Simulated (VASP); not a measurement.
# SrSi in VASP: reference runs

Aim: a first look at SrSi with PBE, on the cell as given.

Everything below comes from runs of VASP 6.6.1. Logs are shortened: lines on timing, memory, paths and dates and some standing lists are left out, and cuts for length are marked.

### Step 1. The cell of the first run

The cell holds a slab with vacuum, 8 atoms: a = 4.040 Å, b = 4.830 Å, c = 23.837 Å, α = 90.00°, β = 90.00°, γ = 90.00°.

### Step 2. Single point, PBE (the (0 1 0) slab of SrSi, cut from the database cell, not relaxed)

The input, INCAR:

```
PREC = Accurate
ENCUT = 520
EDIFF = 1E-7
ISMEAR = -1
SIGMA = 0.05
LREAL = F
LASPH = T
NELM = 100
ALGO = Normal
ISIF = 2
LWAVE = F
LCHARG = T
LDIPOL = T
IDIPOL = 3
DIPOL = 0.5 0.5 0.500
GGA = PE
LELF = T
LVHAR = T
LVACPOTAV = T
NBANDS = 38
```

The input, KPOINTS:

```
Automatic mesh
0
Gamma
  7 6 1
```

The input, POSCAR:

```
SrSi
1.0
    4.0400000000      0.0000000000      0.0000000000
    0.0000000000      4.8300000000      0.0000000000
    0.0000000000      0.0000000000     23.8374000000
Sr Si
4 4
Direct
    0.2500000000      0.0000000000      0.3146316293
    0.7500000000      0.0000000000      0.4477166134
    0.2500000000      0.5000000000      0.5522833866
    0.7500000000      0.5000000000      0.6853683707
    0.7500000000      0.5000000000      0.3498040894
    0.2500000000      0.5000000000      0.4125441533
    0.7500000000      0.0000000000      0.5874558467
    0.2500000000      0.0000000000      0.6501959106
```

Potentials or basis: VASP PAW PBE potentials, release 64 (Sr_sv, Si).

Command:

```sh
> cat potpaw_PBE.64/Sr_sv/POTCAR potpaw_PBE.64/Si/POTCAR > POTCAR
> mpirun -np 1 vasp_std > vasp.out
```

OUTCAR:

```text
PREC = Accurate
   ENCUT = 520
   EDIFF = 1E-7
   ISMEAR = -1
   LREAL = F
   LASPH = T
   NELM = 100
   ISIF = 2
   GGA = PE

 ion  position               nearest neighbor table
   1  0.250  0.000  0.315-   5 3.26   5 3.26   5 3.26   5 3.26   6 3.36   6 3.36   2 3.76   2 3.76

   2  0.750  0.000  0.448-   6 3.26   6 3.26   6 3.26   6 3.26   7 3.33   5 3.36   5 3.36   1 3.76
                             1 3.76   3 4.02   3 4.02   3 4.02   3 4.02
   3  0.250  0.500  0.552-   7 3.26   7 3.26   7 3.26   7 3.26   6 3.33   8 3.36   8 3.36   4 3.76
                             4 3.76   2 4.02   2 4.02   2 4.02   2 4.02
   4  0.750  0.500  0.685-   8 3.26   8 3.26   8 3.26   8 3.26   7 3.36   7 3.36   3 3.76   3 3.76

   5  0.750  0.500  0.350-   6 2.51   6 2.51   1 3.26   1 3.26   1 3.26   1 3.26   2 3.36   2 3.36

   6  0.250  0.500  0.413-   5 2.51   5 2.51   2 3.26   2 3.26   2 3.26   2 3.26   3 3.33   1 3.36
                             1 3.36
   7  0.750  0.000  0.587-   8 2.51   8 2.51   3 3.26   3 3.26   3 3.26   3 3.26   2 3.33   4 3.36
                             4 3.36
   8  0.250  0.000  0.650-   7 2.51   7 2.51   4 3.26   4 3.26   4 3.26   4 3.26   3 3.36   3 3.36

  LATTYP: Found a simple orthorhombic cell.
 ALAT       =     4.0400000000
 B/A-ratio  =     1.1955445545
 C/A-ratio  =     5.9003465347

  Lattice vectors:

 A1 = (   4.0400000000,   0.0000000000,   0.0000000000)
 A2 = (   0.0000000000,   4.8300000000,   0.0000000000)
 A3 = (   0.0000000000,   0.0000000000,  23.8374000000)

Analysis of symmetry for initial positions (statically):
=====================================================================
 Subroutine PRICEL returns:
 Original cell was already a primitive cell.

 Routine SETGRP: Setting up the symmetry group for a
 simple orthorhombic supercell.

 Subroutine GETGRP returns: Found  8 space group operations
 (whereof  2 operations were pure point group operations)
 out of a pool of  8 trial point group operations.

The static configuration has the point symmetry C_1h.
 The point group associated with its full space group is D_2h.

Analysis of symmetry for dynamics (positions and initial velocities):
=====================================================================
 Subroutine PRICEL returns:
 Original cell was already a primitive cell.

 Routine SETGRP: Setting up the symmetry group for a
 simple orthorhombic supercell.

 Subroutine GETGRP returns: Found  8 space group operations
 (whereof  2 operations were pure point group operations)
 out of a pool of  8 trial point group operations.

The dynamic configuration has the point symmetry C_1h.
 The point group associated with its full space group is D_2h.

 Subroutine INISYM returns: Found  8 space group operations
 (whereof  2 operations are pure point group operations),
 and found     1 'primitive' translations

----------------------------------------------------------------------------------------

                                     Primitive cell

  volume of cell :     465.1440

  direct lattice vectors                    reciprocal lattice vectors
     4.040000000  0.000000000  0.000000000     0.247524752  0.000000000  0.000000000
     0.000000000  4.830000000  0.000000000     0.000000000  0.207039337  0.000000000
     0.000000000  0.000000000 23.837400000     0.000000000  0.000000000  0.041950884

  length of vectors
     4.040000000  4.830000000 23.837400000     0.247524752  0.207039337  0.041950884

  position of ions in fractional coordinates (direct lattice)
     0.250000000  0.000000000  0.314631629
     0.750000000  0.000000000  0.447716613
     0.250000000  0.500000000  0.552283387
     0.750000000  0.500000000  0.685368371
     0.750000000  0.500000000  0.349804089
     0.250000000  0.500000000  0.412544153
     0.750000000  0.000000000  0.587455847
     0.250000000  0.000000000  0.650195911

  ion indices of the primitive-cell ions
   primitive index   ion index
                 1           1
                 2           2
                 3           3
                 4           4
                 5           5
                 6           6
                 7           7
                 8           8

----------------------------------------------------------------------------------------

 KPOINTS: Automatic mesh

Automatic generation of k-mesh.
 Grid dimensions read from file:
 generate k-points for:    7    6    1

 Generating k-lattice:

  Cartesian coordinates                     Fractional coordinates (reciprocal lattice)
     0.035360679  0.000000000  0.000000000     0.142857143  0.000000000  0.000000000
     0.000000000  0.034506556  0.000000000     0.000000000  0.166666667  0.000000000
     0.000000000  0.000000000  0.041950884     0.000000000  0.000000000  1.000000000

  Length of vectors
     0.035360679  0.034506556  0.041950884

  Shift w.r.t. Gamma in fractional coordinates (k-lattice)
     0.000000000  0.000000000  0.000000000

 Subroutine IBZKPT returns following result:
 ===========================================

 Found     16 irreducible k-points:

 Following reciprocal coordinates:
            Coordinates               Weight
  0.000000  0.000000  0.000000      1.000000
  0.142857  0.000000  0.000000      2.000000
  0.285714  0.000000  0.000000      2.000000
  0.428571  0.000000  0.000000      2.000000
  0.000000  0.166667  0.000000      2.000000
  0.142857  0.166667  0.000000      4.000000
[... 8 lines left out ...]
  0.285714  0.500000  0.000000      2.000000
  0.428571  0.500000  0.000000      2.000000
   k-points           NKPTS =     16   k-points in BZ     NKDIM =     16   number of bands    NBANDS=     38
   number of dos      NEDOS =    301   number of ions     NIONS =      8
   total plane-waves  NPLWV = 194400
   dimension x,y,z NGX =    30 NGY =   36 NGZ =  180
   dimension x,y,z NGXF=    60 NGYF=   72 NGZF=  360
   ions per type =               4   4
   NGX,Y,Z   is equivalent  to a cutoff of  12.34, 12.39, 12.55 a.u.
   NGXF,Y,Z  is equivalent  to a cutoff of  24.69, 24.78, 25.11 a.u.
 SYSTEM =  unknown system
   PREC   = accura    normal or accurate (medium, high low for compatibility)
   ISTART =      0    job   : 0-new  1-cont  2-samecut
   ICHARG =      2    charge: 1-file 2-atom 10-const
   ISPIN  =      1    spin polarized calculation?
   LNONCOLLINEAR =      F non collinear calculations
   LSORBIT =      F    spin-orbit coupling
   LASPH  =      T    aspherical Exc in radial PAW
   ENCUT  =  520.0 eV  38.22 Ry    6.18 a.u.   7.51  8.98 44.32*2*pi/ulx,y,z
   NELM   =    100;   NELMIN=  2; NELMDL= -5     # of ELM steps
   EDIFF  = 0.1E-06   stopping-criterion for ELM
   LREAL  =      F    real-space projection
   EDIFFG = 0.1E-05   stopping-criterion for IOM
   NSW    =      0    number of steps for IOM
   IBRION =     -1    ionic relax: 0-MD 1-quasi-New 2-CG
   NFREE  =      0    steps in history (QN), initial steepest desc. (CG)
   ISIF   =      2    stress and relaxation
   ISYM   =      2    0-nonsym 1-usesym 2-fastsym
   POTIM  = 0.5000    time-step for ionic-motion
   TEBEG  =    0.0;   TEEND  =   0.0 temperature during run
   PSTRESS=    0.0 pullay stress
   NELECT =      56.0000    total number of electrons
   NUPDOWN=      -1.0000    fix difference up-down
   EMIN   =  10.00;   EMAX   =-10.00  energy-range for DOS
   EFERMI =   0.00;   METHOD = LEGACY
   ISMEAR =    -1;   SIGMA  =   0.05  broadening in eV -4-tet -1-fermi 0-gaus
   EFERMI_NEDOS =   21; number of points for ismear=-14 and -15
   IALGO  =     38    algorithm
   IMIX   =      4    mixing-type and parameters
     AMIX     =   0.40;   BMIX     =  1.00
     AMIX_MAG =   1.60;   BMIX_MAG =  1.00
  volume/ion in A,a.u.               =      58.14       392.37
  Fermi-wavevector in a.u.,A,eV,Ry     =   0.808367  1.527591  8.890817  0.653457
  Thomas-Fermi vector in A             =   1.917159
   LORBIT       =      0    0 simple, 1 ext, 2 COOP (PROOUT), +10 PAW based schemes
   GGA     = PE    functional components
   LHFCALC =     F    Hartree Fock is set to
   AEXX    =    0.0000 exact exchange contribution
   IVDW    =     0    specifies the selected vdW correction
   LEPSILON=     F    determine dielectric tensor
   LRPA    =     F    only Hartree local field effects (RPA)
 non-spin polarized calculation
  energy-cutoff  :      520.00
  volume of cell :      465.14
 maximum number of plane-waves:     12574
 NGX is ok and might be reduce to    30
   NGX = 15   NGY = 17   NGZ = 89

 dipolmoment           0.000000      0.000000     -0.000000 electrons x Angstroem

 number of electron      56.0000001 magnetization

 dipolmoment           0.000000      0.000000      0.000000 electrons x Angstroem

 Free energy of the ion-electron system (eV)
  ---------------------------------------------------
  ext. energy  EPLUGINS =         0.00000000
  ---------------------------------------------------
  free energy    TOTEN  =       -31.01954699 eV

  energy without entropy =      -30.99059287  energy(sigma->0) =      -31.00506993

 E-fermi :   1.1524     XC(G=0):  -5.0413

 val. band max:        1.1317903369   @ k =   0.1429   0.1667   0.0000
 cond. band min:       1.1945084663   @ k =   0.0000   0.1667   0.0000
 fundamental gap:      0.0627181295
 Fermi energy:         1.1524403189

 k-point     1 :       0.0000    0.0000    0.0000
  band No.  band energies     occupation
      1     -35.0762      2.00000
      2     -35.0762      2.00000
      3     -34.4616      2.00000
      4     -34.4384      2.00000
      5     -17.2756      2.00000
      6     -17.2736      2.00000
[... 30 lines left out ...]
     37       3.3685      0.00000
     38       3.8005      0.00000

 k-point     2 :       0.1429    0.0000    0.0000
  band No.  band energies     occupation
      1     -35.0743      2.00000
      2     -35.0743      2.00000
      3     -34.4585      2.00000
      4     -34.4375      2.00000
      5     -17.2689      2.00000
      6     -17.2685      2.00000
[... 566 lines left out ...]
 k-point    16 :       0.4286    0.5000    0.0000
  band No.  band energies     occupation
      1     -35.0653      2.00000
      2     -35.0653      2.00000
      3     -34.4389      2.00000
      4     -34.4389      2.00000
      5     -17.2392      2.00000
      6     -17.2392      2.00000
[... 30 lines left out ...]
     37       4.1943      0.00000
     38       4.1943      0.00000

------------------------ aborting loop because EDIFF is reached ----------------------------------------

  FORCE on cell =-STRESS in cart. coord.  units (eV):
  Direction    XX          YY          ZZ          XY          YZ          ZX
  --------------------------------------------------------------------------------------
  -------------------------------------------------------------------------------------
  Total       -0.6624211     -3.1944970     -0.9330276     -0.0000000      0.0000000      0.0000000
  in kB       -2.2816936    -11.0033692     -3.2137915     -0.0000000      0.0000000      0.0000000
  external PRESSURE =      -5.4996181 kB  Pullay stress =       0.0000000 kB

 VOLUME and BASIS-vectors are now :
 -----------------------------------------------------------------------------
  energy-cutoff  :      520.00
  volume of cell :      465.14
      direct lattice vectors                 reciprocal lattice vectors
     4.040000000  0.000000000  0.000000000     0.247524752  0.000000000  0.000000000
     0.000000000  4.830000000  0.000000000     0.000000000  0.207039337  0.000000000
     0.000000000  0.000000000 23.837400000     0.000000000  0.000000000  0.041950884

 POSITION                                       TOTAL-FORCE (eV/Angst)
 -----------------------------------------------------------------------------------
      1.01000      0.00000      7.50000        -0.000000     -0.000000      0.130532
      3.03000      0.00000     10.67240         0.000000     -0.000000     -0.098424
      1.01000      2.41500     13.16500         0.000000      0.000000      0.098424
      3.03000      2.41500     16.33740        -0.000000     -0.000000     -0.130532
      3.03000      2.41500      8.33842         0.000000     -0.000000      0.185143
      1.01000      2.41500      9.83398         0.000000     -0.000000     -0.316704
      3.03000      0.00000     14.00342         0.000000     -0.000000      0.316704
      1.01000      0.00000     15.49898         0.000000      0.000000     -0.185143
 -----------------------------------------------------------------------------------
    total drift:                                0.000000     -0.000000      0.000000

  FREE ENERGIE OF THE ION-ELECTRON SYSTEM (eV)
  ---------------------------------------------------
  free  energy   TOTEN  =       -31.0195469883 eV

  energy  without entropy=      -30.9905928664  energy(sigma->0) =      -31.00506993

 vacuum level on the upper side and lower side of the slab         2.950         2.950
```

It took 5.1 min on 1 thread of Intel Xeon 6975P-C (Granite Rapids), shared host; peak memory 0.58 GiB.

Results:

- Free energy: -31.0195 eV
- Largest force: 0.317 eV/Å
- Band gap on the k mesh: none (metal or under the smearing width)
- Work function of the upper face: 1.80 eV
- Work function of the lower face: 1.80 eV

Forces in eV/Å, atoms in the order of the input:
```
Sr   0.000  0.000  0.131
Sr   0.000  0.000 -0.098
Sr   0.000  0.000  0.098
Sr   0.000  0.000 -0.131
Si   0.000  0.000  0.185
Si   0.000  0.000 -0.317
Si   0.000  0.000  0.317
Si   0.000  0.000 -0.185
```
